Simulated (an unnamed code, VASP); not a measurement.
# Cross-check of ZrO2 between VASP and the unnamed code, part 3 of 3

Aim: how closely do two programs agree when they are given the same cell, functional and k mesh? The cell is taken from a series of VASP runs on this material, whose earlier steps may have relaxed, scaled or displaced it; both programs get it as it stands.

VASP 6.6.1 and the unnamed code.

So far. Step 2 (VASP: band structure, LDA, spin-orbit coupling): The run ends at a pressure of -7.42 GPa, with forces up to 0.051 eV/Å.

### 7. The unnamed code: band structure, r2SCAN, spin-orbit coupling

Level of this step: the unnamed code beside VASP: Kohn-Sham DFT, plane waves, r2SCAN, spin-orbit coupling (unnamed code).

The same cell, functional, mesh and smearing now go to the unnamed code, which takes its cutoff from its data sets.

The cell is taken from a series of VASP runs on this material, whose earlier steps may have relaxed, scaled or displaced it; both programs get it as it stands.

Input file input.yaml:

```yaml
crystal:
  lattice:
    - [3.5961, 0.0, 0.0]
    - [0.0, 3.5961, 0.0]
    - [0.0, 0.0, 5.177]
  atoms:
    - { symbol: Zr, position: [0.5, 0.5, 0.5] }
    - { symbol: Zr, position: [0.0, 0.0, 0.0] }
    - { symbol: O, position: [0.5, 0.0, 0.797] }
    - { symbol: O, position: [0.5, 0.0, 0.297] }
    - { symbol: O, position: [0.0, 0.5, 0.703] }
    - { symbol: O, position: [0.0, 0.5, 0.203] }
hamiltonian:
  xc: r2scan
  pseudopotentials: { kind: paw_fr }
magnetization:
  noncollinear: true
  spin_orbit: true
kpoints:
  mp_grid: { grid: [6, 6, 4] }
  band_path:
    path:
      - [0.0, 0.0, 0.0]
      - [0.0, 0.14286, 0.0]
      - [0.0, 0.28571, 0.0]
      - [0.0, 0.5, 0.0]
      - [0.07143, 0.5, 0.0]
      - [0.28571, 0.5, 0.0]
      - [0.42857, 0.5, 0.0]
      - [0.42857, 0.42857, 0.0]
      - [0.28571, 0.28571, 0.0]
      - [0.21429, 0.21429, 0.0]
      - [0.07143, 0.07143, 0.0]
      - [0.0, 0.0, 0.0]
      - [0.0, 0.0, 0.14286]
      - [0.0, 0.0, 0.35714]
      - [0.0, 0.0, 0.5]
      - [0.0, 0.14286, 0.5]
      - [0.0, 0.28571, 0.5]
      - [0.0, 0.5, 0.5]
      - [0.07143, 0.5, 0.5]
      - [0.28571, 0.5, 0.5]
      - [0.42857, 0.5, 0.5]
      - [0.5, 0.5, 0.5]
      - [0.28571, 0.28571, 0.5]
      - [0.14286, 0.14286, 0.5]
      - [0.0, 0.5, 0.0]
      - [0.0, 0.5, 0.14286]
      - [0.0, 0.5, 0.35714]
      - [0.0, 0.5, 0.5]
      - [0.5, 0.5, 0.14286]
      - [0.5, 0.5, 0.28571]
      - [0.5, 0.5, 0.5]
    npoints: 1
scf:
  occupations: { method: gaussian, width: 0.03 }
  n_extra_bands: 18
output:
  forces: true
  stress: true
  eigenvalues: true
```

On the command line:

```console
$ dft run input.yaml --threads 4 --pin off --max-ram 9216MiB --backend cpu --events-out ev --progress --plain --runs-dir out
```

Numbers of over 12 decimals in the logs are rounded to 6 here.

Output:

```text
[...]
Crystal: 6 atoms, lattice volume = 66.949 Å³
Basis set: ecut = 500 eV, 1715 PW (Γ), exchange–correlation on 108×108×160 points (64 copies of the dense FFT grid, shifted against one another)
Bands: 66, of which v1, the nominal top of the filled ones, is band 48 counted from 1 (47 counted from 0)
[...]
k-point 1: bands = [... 44 lower, 10.9047, 10.9047, 10.9180, 10.9180, 15.7036, 15.7036, 16.2744, 16.2744, ... 14 higher]
  k-point 2: bands = [... 44 lower, 10.9565, 10.9565, 10.9565, 10.9565, 16.1145, 16.1145, 16.1145, 16.1145, ... 14 higher]
  k-point 29: bands = [... 44 lower, 10.9532, 10.9532, 10.9532, 10.9532, 16.6762, 16.6762, 16.6762, 16.6762, ... 14 higher]
[key lines of the parts left out:]
SCF converged after 8 iterations
Magnetization: |M| = 0.0000 μB,  M = (+0.0000, +0.0000, +0.0000) μB
Free energy (F): -10666.123310 eV
Fermi energy:    13.259451 eV
P = ⅓ Tr σ = 1.4698 GPa (14.698 kbar)
```

The job ended after 24 s (4 threads of Arm Neoverse V2, shared host; peak memory 0.93 GiB; 93 s of CPU time).

### 8. Comparison

What differs besides the data sets and the points named for the pairs above, as far as they apply: VASP keeps PBE cores, the unnamed code makes them for the functional; the cutoff is 500 eV in the unnamed code and 460 eV in VASP. Total energies have different zeros and are not compared.

Compared:

| quantity | unnamed code | VASP | difference |
| --- | --- | --- | --- |
| pressure (GPa) | 1.47 | 1.25 | +0.22 |
| pressure without the unnamed code's Pulay correction (GPa) | 1.34 | 1.25 | +0.09 |
| gap over the path points (eV) | 4.555 | 4.537 | +0.018 |

Forces (eV/Å; atoms numbered as in POSCAR):

| atom | unnamed code x, y, z | VASP x, y, z |
| --- | --- | --- |
| Zr1 | 0.000, 0.000, 0.000 | 0.000, 0.000, 0.000 |
| Zr2 | 0.000, 0.000, 0.000 | 0.000, 0.000, 0.000 |
| O3 | 0.000, 0.000, 0.064 | 0.000, 0.000, 0.043 |
| O4 | 0.000, 0.000, 0.064 | 0.000, 0.000, 0.043 |
| O5 | 0.000, 0.000, -0.064 | 0.000, 0.000, -0.043 |
| O6 | 0.000, 0.000, -0.064 | 0.000, 0.000, -0.043 |

Levels at points of the path, from each program's valence-band top (eV; 8 filled, then empty):

| k (reciprocal lattice) | unnamed code | VASP |
| --- | --- | --- |
| 0.000 0.000 0.000 | -0.52 -0.52 -0.15 -0.15 -0.12 -0.12 -0.11 -0.11 4.55 4.55 5.05 5.05 5.64 5.64 | -0.52 -0.52 -0.15 -0.15 -0.12 -0.12 -0.11 -0.11 4.54 4.54 5.03 5.03 5.63 5.63 |
| 0.000 0.143 0.000 | -0.62 -0.62 -0.49 -0.49 -0.18 -0.18 -0.08 -0.08 4.88 4.88 5.17 5.17 5.54 5.54 | -0.62 -0.62 -0.49 -0.49 -0.18 -0.18 -0.08 -0.08 4.86 4.86 5.16 5.16 5.53 5.53 |
| 0.000 0.286 0.000 | -1.22 -1.22 -0.75 -0.75 -0.22 -0.22 -0.02 -0.02 5.17 5.17 5.27 5.27 5.46 5.46 | -1.23 -1.23 -0.75 -0.75 -0.23 -0.23 -0.02 -0.02 5.16 5.16 5.25 5.25 5.45 5.45 |
| 0.000 0.500 0.000 | -1.48 -1.48 -1.48 -1.48 -0.11 -0.11 -0.11 -0.11 4.94 4.94 4.94 4.94 5.90 5.90 | -1.48 -1.48 -1.48 -1.48 -0.11 -0.11 -0.11 -0.11 4.92 4.92 4.92 4.92 5.89 5.89 |
| 0.071 0.500 0.000 | -1.39 -1.39 -1.37 -1.37 -0.13 -0.13 -0.12 -0.12 4.99 4.99 4.99 4.99 5.88 5.88 | -1.40 -1.40 -1.38 -1.38 -0.13 -0.13 -0.12 -0.12 4.98 4.98 4.98 4.98 5.87 5.87 |
| 0.286 0.500 0.000 | -0.63 -0.63 -0.61 -0.61 -0.39 -0.39 -0.37 -0.37 5.47 5.47 5.47 5.47 5.70 5.70 | -0.63 -0.63 -0.61 -0.61 -0.39 -0.39 -0.37 -0.37 5.46 5.46 5.46 5.46 5.69 5.69 |
| 0.429 0.500 0.000 | -0.76 -0.76 -0.74 -0.74 -0.32 -0.32 -0.32 -0.32 5.61 5.61 5.62 5.62 5.81 5.81 | -0.77 -0.77 -0.75 -0.75 -0.33 -0.33 -0.33 -0.33 5.60 5.60 5.60 5.60 5.80 5.80 |
| 0.429 0.429 0.000 | -0.87 -0.87 -0.59 -0.59 -0.45 -0.45 -0.26 -0.26 5.56 5.56 5.61 5.61 5.79 5.79 | -0.87 -0.87 -0.59 -0.59 -0.46 -0.46 -0.27 -0.27 5.55 5.55 5.60 5.60 5.78 5.78 |
| 0.286 0.286 0.000 | -0.95 -0.95 -0.29 -0.29 -0.22 -0.22 -0.06 -0.06 5.38 5.38 5.58 5.58 5.72 5.72 | -0.95 -0.95 -0.29 -0.29 -0.23 -0.23 -0.06 -0.06 5.37 5.37 5.57 5.57 5.71 5.71 |
| 0.214 0.214 0.000 | -0.96 -0.96 -0.26 -0.26 -0.17 -0.17 0.00 0.00 5.31 5.31 5.51 5.51 5.57 5.57 | -0.96 -0.96 -0.26 -0.26 -0.17 -0.17 0.00 0.00 5.29 5.29 5.50 5.50 5.56 5.56 |

The forces differ by 10 meV/Å r.m.s., which is 49.3 % of the r.m.s. force of 0.02 eV/Å (both taken over all components). Among the levels compared at these points, filled levels agree within 8 meV and empty ones within 18 meV. The unnamed code's pressure holds a Pulay correction of 0.13 GPa; VASP's holds none.

### 9. Outcome

```json
{"r.m.s. force difference (band structure, LDA, spin-orbit coupling)": "13 meV/Å", "difference in gap over the path points (band structure, r2SCAN, spin-orbit coupling)": "0.018 eV", "r.m.s. force difference (band structure, r2SCAN, spin-orbit coupling)": "10 meV/Å"}
```

**Reading.** The r.m.s. force difference is 13 meV/Å (band structure, LDA, spin-orbit coupling), beyond the 12 meV/Å picked in this series as the mark of a large difference. Band structure, LDA, spin-orbit coupling, cores kept as stored: the difference in pressure goes from -0.12 to 5.8e-4 GPa. Band structure, LDA, spin-orbit coupling, the unnamed code's larger PAW set (cutoff 900 eV): the difference in pressure goes from -0.12 to -0.073 GPa; the difference in pressure without the unnamed code's Pulay correction goes from -1.1 to -0.18 GPa. 2 further runs of this series are not shown here. Such differences can come from data sets, numerical settings and the points named under the comparisons, not from the functional's error against experiment.

[Lines on the potential files, build, host, timing and source positions are cut from VASP's logs without a mark.]

[Logs are printed without paths, hosts, clocks, repeated set-up lines and the standing remarks that a program may print on its own settings, such as how far it seeks lower states.]

[Hosts, paths, dates, database ids (printed as entryN), source tags and the programs' standing remarks are cut or masked in the printed files.]
